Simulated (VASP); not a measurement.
# ZnIn2O4 (Fd-3m) in VASP: notebook

ZnIn2O4 is run at these levels: r2SCAN; tasks: single point.

All numbers are computed with VASP 6.6.1; they aren't measurements. Logs are shortened: lines on timing, memory, paths and dates and some standing lists are left out, and cuts for length are marked.

### Step 1. The cell of the first run

The structure is cubic, space group Fd-3m (No. 227). The conventional cell has a = 8.553 Å, b = 8.553 Å, c = 8.553 Å, α = 90.00°, β = 90.00°, γ = 90.00°. Zn (site symmetry -43m) has 4 O at 1.91 Å within 2.5 Å. In (site symmetry -3m) has 6 O at 2.11 Å within 2.8 Å. O (site symmetry 3m) has 1 Zn at 1.91 Å and 3 In at 2.11 Å within 2.5 Å.

### Step 2. Single point, r2SCAN (11.17 Å³/atom)

File POSCAR:

```
ZnIn2O4
1.0
    0.0000000000      4.2763668712      4.2763668712
    4.2763668712      0.0000000000      4.2763668712
    4.2763668712      4.2763668712      0.0000000000
Zn In O
2 4 8
Direct
    0.2500000000      0.2500000000      0.2500000000
    0.0000000000      0.0000000000      0.0000000000
    0.6250000000      0.6250000000      0.1250000000
    0.6250000000      0.1250000000      0.6250000000
    0.1250000000      0.6250000000      0.6250000000
    0.6250000000      0.6250000000      0.6250000000
    0.3788850853      0.3788850853      0.3788850853
    0.8633447441      0.3788850853      0.3788850853
    0.3788850853      0.8633447441      0.3788850853
    0.3788850853      0.3788850853      0.8633447441
    0.8711149147      0.8711149147      0.3866552559
    0.8711149147      0.3866552559      0.8711149147
    0.8711149147      0.8711149147      0.8711149147
    0.3866552559      0.8711149147      0.8711149147
```

File INCAR.step1:

```
PREC     = Accurate       # precision mode
ENCUT    = 520            # plane-wave cutoff, eV
ISMEAR   = 0              # smearing method
SIGMA    = 0.02           # smearing width, eV
LREAL    = False          # projectors in reciprocal space
LASPH    = True           # aspherical terms in the spheres
NELM     = 100            # most SCF steps
NBANDS   = 75             # bands
GGA      = PE             # functional
ALGO     = Normal         # electronic algorithm
EDIFF    = 1E-4           # SCF threshold, eV
LWAVE    = True           # write WAVECAR
LCHARG   = False          # write CHGCAR
```

File INCAR.step2:

```
PREC     = Accurate       # precision mode
ENCUT    = 520            # plane-wave cutoff, eV
EDIFF    = 1E-6           # SCF threshold, eV
ISMEAR   = 0              # smearing method
SIGMA    = 0.02           # smearing width, eV
LREAL    = False          # projectors in reciprocal space
LASPH    = True           # aspherical terms in the spheres
NELM     = 100            # most SCF steps
ALGO     = Normal         # electronic algorithm
ISIF     = 2              # what is computed and relaxed
LWAVE    = False          # write WAVECAR
LCHARG   = True           # write CHGCAR
METAGGA  = R2SCAN         # meta-GGA
LMIXTAU  = True         
LELF     = True           # ELF
LVHAR    = True         
NBANDS   = 75             # bands
ISTART   = 1
```

File KPOINTS:

```
Automatic mesh
0
Gamma
  6 6 6
```

Potentials or basis: VASP PAW PBE potentials, release 64 (Zn, In_d, O).

On the command line:

```sh
> cat potpaw_PBE.64/Zn/POTCAR potpaw_PBE.64/In_d/POTCAR potpaw_PBE.64/O/POTCAR > POTCAR
> cp INCAR.step1 INCAR
> mpirun -np 1 vasp_std > vasp.out
> cp INCAR.step2 INCAR
> mpirun -np 1 vasp_std > vasp.out
```

OUTCAR:

```text
PREC = Accurate
   ENCUT = 520
   EDIFF = 1E-6
   ISMEAR = 0
   LREAL = False
   LASPH = True
   NELM = 100
   ISIF = 2
   METAGGA = R2SCAN
   ISTART = 1

 ion  position               nearest neighbor table
   1  0.250  0.250  0.250-   7 1.91   8 1.91   9 1.91  10 1.91
   2  0.000  0.000  0.000-  13 1.91  12 1.91  11 1.91  14 1.91
   3  0.625  0.625  0.125-   8 2.11   9 2.11  12 2.11  14 2.11  13 2.11   7 2.11   6 3.02   4 3.02
                             5 3.02   6 3.02   4 3.02   5 3.02
   4  0.625  0.125  0.625-   8 2.11  10 2.11  11 2.11  14 2.11  13 2.11   7 2.11   6 3.02   3 3.02
                             3 3.02   5 3.02   6 3.02   5 3.02
   5  0.125  0.625  0.625-   9 2.11  10 2.11  11 2.11  12 2.11   7 2.11  13 2.11   6 3.02   3 3.02
                             4 3.02   3 3.02   4 3.02   6 3.02
   6  0.625  0.625  0.625-   8 2.11   9 2.11  10 2.11  11 2.11  12 2.11  14 2.11   3 3.02   4 3.02
                             5 3.02   3 3.02   4 3.02   5 3.02
   7  0.379  0.379  0.379-   1 1.91   3 2.11   4 2.11   5 2.11
   8  0.863  0.379  0.379-   1 1.91   3 2.11   4 2.11   6 2.11
   9  0.379  0.863  0.379-   1 1.91   3 2.11   5 2.11   6 2.11
  10  0.379  0.379  0.863-   1 1.91   4 2.11   5 2.11   6 2.11
  11  0.871  0.871  0.387-   2 1.91   4 2.11   5 2.11   6 2.11
  12  0.871  0.387  0.871-   2 1.91   3 2.11   5 2.11   6 2.11
  13  0.871  0.871  0.871-   2 1.91   3 2.11   4 2.11   5 2.11
  14  0.387  0.871  0.871-   2 1.91   3 2.11   4 2.11   6 2.11

  LATTYP: Found a face centered cubic cell.
 ALAT       =     8.5527337424

  Lattice vectors:

 A1 = (   0.0000000000,   4.2763668712,   4.2763668712)
 A2 = (   4.2763668712,   0.0000000000,   4.2763668712)
 A3 = (   4.2763668712,   4.2763668712,   0.0000000000)

Analysis of symmetry for initial positions (statically):
=====================================================================
 Subroutine PRICEL returns:
 Original cell was already a primitive cell.

 Routine SETGRP: Setting up the symmetry group for a
 face centered cubic supercell.

 Subroutine GETGRP returns: Found 48 space group operations
 (whereof 24 operations were pure point group operations)
 out of a pool of 48 trial point group operations.

The static configuration has the point symmetry T_d .
 The point group associated with its full space group is O_h .

Analysis of symmetry for dynamics (positions and initial velocities):
=====================================================================
 Subroutine PRICEL returns:
 Original cell was already a primitive cell.

 Routine SETGRP: Setting up the symmetry group for a
 face centered cubic supercell.

 Subroutine GETGRP returns: Found 48 space group operations
 (whereof 24 operations were pure point group operations)
 out of a pool of 48 trial point group operations.

The dynamic configuration has the point symmetry T_d .
 The point group associated with its full space group is O_h .

 Subroutine INISYM returns: Found 48 space group operations
 (whereof 24 operations are pure point group operations),
 and found     1 'primitive' translations

----------------------------------------------------------------------------------------

                                     Primitive cell

  volume of cell :     156.4065

  direct lattice vectors                    reciprocal lattice vectors
     0.000000000  4.276366871  4.276366871    -0.116921680  0.116921680  0.116921680
     4.276366871  0.000000000  4.276366871     0.116921680 -0.116921680  0.116921680
     4.276366871  4.276366871  0.000000000     0.116921680  0.116921680 -0.116921680

  length of vectors
     6.047696027  6.047696027  6.047696027     0.202514291  0.202514291  0.202514291

  position of ions in fractional coordinates (direct lattice)
     0.250000000  0.250000000  0.250000000
     0.000000000  0.000000000  0.000000000
     0.625000000  0.625000000  0.125000000
     0.625000000  0.125000000  0.625000000
     0.125000000  0.625000000  0.625000000
     0.625000000  0.625000000  0.625000000
     0.378885085  0.378885085  0.378885085
     0.863344744  0.378885085  0.378885085
     0.378885085  0.863344744  0.378885085
     0.378885085  0.378885085  0.863344744
     0.871114915  0.871114915  0.386655256
     0.871114915  0.386655256  0.871114915
     0.871114915  0.871114915  0.871114915
     0.386655256  0.871114915  0.871114915

  ion indices of the primitive-cell ions
   primitive index   ion index
                 1           1
                 2           2
                 3           3
                 4           4
                 5           5
                 6           6
                 7           7
                 8           8
                 9           9
                10          10
                11          11
                12          12
                13          13
                14          14

----------------------------------------------------------------------------------------

 KPOINTS: Automatic mesh

Automatic generation of k-mesh.
 Grid dimensions read from file:
 generate k-points for:    6    6    6

 Generating k-lattice:

  Cartesian coordinates                     Fractional coordinates (reciprocal lattice)
    -0.019486947  0.019486947  0.019486947     0.166666667  0.000000000  0.000000000
     0.019486947 -0.019486947  0.019486947     0.000000000  0.166666667  0.000000000
     0.019486947  0.019486947 -0.019486947     0.000000000  0.000000000  0.166666667

  Length of vectors
     0.033752382  0.033752382  0.033752382

  Shift w.r.t. Gamma in fractional coordinates (k-lattice)
     0.000000000  0.000000000  0.000000000

 Subroutine IBZKPT returns following result:
 ===========================================

 Found     16 irreducible k-points:

 Following reciprocal coordinates:
            Coordinates               Weight
  0.000000  0.000000  0.000000      1.000000
  0.166667  0.000000  0.000000      8.000000
  0.333333  0.000000  0.000000      8.000000
  0.500000  0.000000  0.000000      4.000000
  0.166667  0.166667  0.000000      6.000000
  0.333333  0.166667  0.000000     24.000000
[... 8 lines left out ...]
 -0.333333  0.333333  0.166667     24.000000
 -0.333333  0.500000  0.166667     12.000000
   k-points           NKPTS =     16   k-points in BZ     NKDIM =     16   number of bands    NBANDS=     75
   number of dos      NEDOS =    301   number of ions     NIONS =     14
   total plane-waves  NPLWV = 110592
   dimension x,y,z NGX =    48 NGY =   48 NGZ =   48
   dimension x,y,z NGXF=    96 NGYF=   96 NGZF=   96
   ions per type =               2   4   8
   NGX,Y,Z   is equivalent  to a cutoff of  13.19, 13.19, 13.19 a.u.
   NGXF,Y,Z  is equivalent  to a cutoff of  26.39, 26.39, 26.39 a.u.
 SYSTEM =  unknown system
   PREC   = accura    normal or accurate (medium, high low for compatibility)
   ISTART =      1    job   : 0-new  1-cont  2-samecut
   ICHARG =      0    charge: 1-file 2-atom 10-const
   ISPIN  =      1    spin polarized calculation?
   LNONCOLLINEAR =      F non collinear calculations
   LSORBIT =      F    spin-orbit coupling
   LASPH  =      T    aspherical Exc in radial PAW
   ENCUT  =  520.0 eV  38.22 Ry    6.18 a.u.  11.24 11.24 11.24*2*pi/ulx,y,z
   NELM   =    100;   NELMIN=  2; NELMDL=  0     # of ELM steps
   EDIFF  = 0.1E-05   stopping-criterion for ELM
   LREAL  =      F    real-space projection
[... 7 lines left out ...]
   TEBEG  =    0.0;   TEEND  =   0.0 temperature during run
   PSTRESS=    0.0 pullay stress
   NELECT =     124.0000    total number of electrons
   NUPDOWN=      -1.0000    fix difference up-down
   EMIN   =  10.00;   EMAX   =-10.00  energy-range for DOS
   EFERMI =   0.00;   METHOD = LEGACY
   ISMEAR =     0;   SIGMA  =   0.02  broadening in eV -4-tet -1-fermi 0-gaus
   EFERMI_NEDOS =   21; number of points for ismear=-14 and -15
   IALGO  =     38    algorithm
   IMIX   =      4    mixing-type and parameters
     AMIX     =   0.40;   BMIX     =  1.00
     AMIX_MAG =   1.60;   BMIX_MAG =  1.00
  volume/ion in A,a.u.               =      11.17        75.39
  Fermi-wavevector in a.u.,A,eV,Ry     =   1.515178  2.863272 31.235787  2.295766
  Thomas-Fermi vector in A             =   2.624737
   LORBIT       =      0    0 simple, 1 ext, 2 COOP (PROOUT), +10 PAW based schemes
   METAGGA = R2SCAN    functional components
   LHFCALC =     F    Hartree Fock is set to
   AEXX    =    0.0000 exact exchange contribution
   IVDW    =     0    specifies the selected vdW correction
   LEPSILON=     F    determine dielectric tensor
   LRPA    =     F    only Hartree local field effects (RPA)
 non-spin polarized calculation
 Gauss-broadening in eV      SIGMA  =   0.02
  energy-cutoff  :      520.00
  volume of cell :      156.41
 maximum number of plane-waves:      4279
 NGX is ok and might be reduce to    48
   NGX = 23   NGY = 23   NGZ = 23

 number of electron     124.0000012 magnetization

 Free energy of the ion-electron system (eV)
  ---------------------------------------------------
  ext. energy  EPLUGINS =         0.00000000
  ---------------------------------------------------
  free energy    TOTEN  =      -178.73155107 eV

  energy without entropy =     -178.73155107  energy(sigma->0) =     -178.73155107

 E-fermi :   5.4325     XC(G=0): -12.4706

 val. band max:        5.2470621679   @ k =   0.5000   0.0000   0.0000
 cond. band min:       7.7741082940   @ k =   0.0000   0.0000   0.0000
 fundamental gap:      2.5270461261
 Fermi energy:         5.4324539520

 k-point     1 :       0.0000    0.0000    0.0000
  band No.  band energies     occupation
      1     -14.3740      2.00000
      2     -13.5523      2.00000
      3     -13.5522      2.00000
      4     -13.5522      2.00000
      5     -13.0931      2.00000
      6     -12.9470      2.00000
[... 66 lines left out ...]
     73      16.4671      0.00000
     74      16.4671      0.00000
[... 1153 lines left out ...]
     73      16.6355      0.00000
     74      16.6355      0.00000
 [bands above 74 left out]

------------------------ aborting loop because EDIFF is reached ----------------------------------------

  FORCE on cell =-STRESS in cart. coord.  units (eV):
  Direction    XX          YY          ZZ          XY          YZ          ZX
  --------------------------------------------------------------------------------------
  -------------------------------------------------------------------------------------
  Total       28.0011745     28.0011745     28.0011745      0.0000000      0.0000000      0.0000000
  in kB      286.8348822    286.8348822    286.8348822      0.0000000      0.0000000      0.0000000
  external PRESSURE =     286.8348822 kB  Pullay stress =       0.0000000 kB

 VOLUME and BASIS-vectors are now :
 -----------------------------------------------------------------------------
  energy-cutoff  :      520.00
  volume of cell :      156.41
      direct lattice vectors                 reciprocal lattice vectors
     0.000000000  4.276366871  4.276366871    -0.116921680  0.116921680  0.116921680
     4.276366871  0.000000000  4.276366871     0.116921680 -0.116921680  0.116921680
     4.276366871  4.276366871  0.000000000     0.116921680  0.116921680 -0.116921680

 POSITION                                       TOTAL-FORCE (eV/Angst)
 -----------------------------------------------------------------------------------
      2.13818      2.13818      2.13818         0.000000      0.000000      0.000000
      0.00000      0.00000      0.00000         0.000000      0.000000      0.000000
      3.20728      3.20728      5.34546         0.000000      0.000000      0.000000
      3.20728      5.34546      3.20728         0.000000      0.000000      0.000000
      5.34546      3.20728      3.20728         0.000000      0.000000      0.000000
      5.34546      5.34546      5.34546         0.000000      0.000000      0.000000
      3.24050      3.24050      3.24050        -0.022641     -0.022641     -0.022641
      3.24050      5.31223      5.31223        -0.022641      0.022641      0.022641
      5.31223      3.24050      5.31223         0.022641     -0.022641      0.022641
      5.31223      5.31223      3.24050         0.022641      0.022641     -0.022641
      5.37869      5.37869      7.45041        -0.022641     -0.022641      0.022641
      5.37869      7.45041      5.37869        -0.022641      0.022641     -0.022641
      7.45041      7.45041      7.45041         0.022641      0.022641      0.022641
      7.45041      5.37869      5.37869         0.022641     -0.022641     -0.022641
 -----------------------------------------------------------------------------------
    total drift:                               -0.000000     -0.000000      0.000000

  FREE ENERGIE OF THE ION-ELECTRON SYSTEM (eV)
  ---------------------------------------------------
  free  energy   TOTEN  =      -178.7315510674 eV

  energy  without entropy=     -178.7315510674  energy(sigma->0) =     -178.73155107
```

Wall time 12 min (1 thread of Intel Xeon 6975P-C (Granite Rapids), shared host); peak memory 0.45 GiB.

What came out:

```
Free energy            : -178.7316 eV
Pressure               : 28.7 GPa
Largest force          : 0.039 eV/Å
Band gap on the k mesh : 2.53 eV (least direct gap 2.57 eV)
```

Forces in eV/Å, atoms in the order of the input:
```
Zn   0.000  0.000  0.000
Zn   0.000  0.000  0.000
In   0.000  0.000  0.000
In   0.000  0.000  0.000
In   0.000  0.000  0.000
In   0.000  0.000  0.000
O   -0.023 -0.023 -0.023
O   -0.023  0.023  0.023
O    0.023 -0.023  0.023
O    0.023  0.023 -0.023
O   -0.023 -0.023  0.023
O   -0.023  0.023 -0.023
O    0.023  0.023  0.023
O    0.023 -0.023 -0.023
```

Levels at points of the mesh, in eV from the valence-band top:
```tsv
k point	band 59	band 60	band 61	band 62	band 63	band 64	band 65	band 66
(0.00, 0.00, 0.00)	-0.22	-0.22	-0.04	-0.04	2.53	6.05	6.84	6.84
(0.50, 0.00, 0.00)	-0.46	-0.46	0.00	0.00	5.27	5.64	8.01	8.15
(0.50, 0.50, 0.00)	-0.32	-0.32	-0.23	-0.23	6.20	6.20	8.21	8.21
```

Caveat: the cell stands under pressure; the PAW data sets were made with another functional, which shifts forces and pressure a little; spin-orbit coupling is left out, which moves the levels of the heavy elements.

(Part 1 of 2 ends here.)
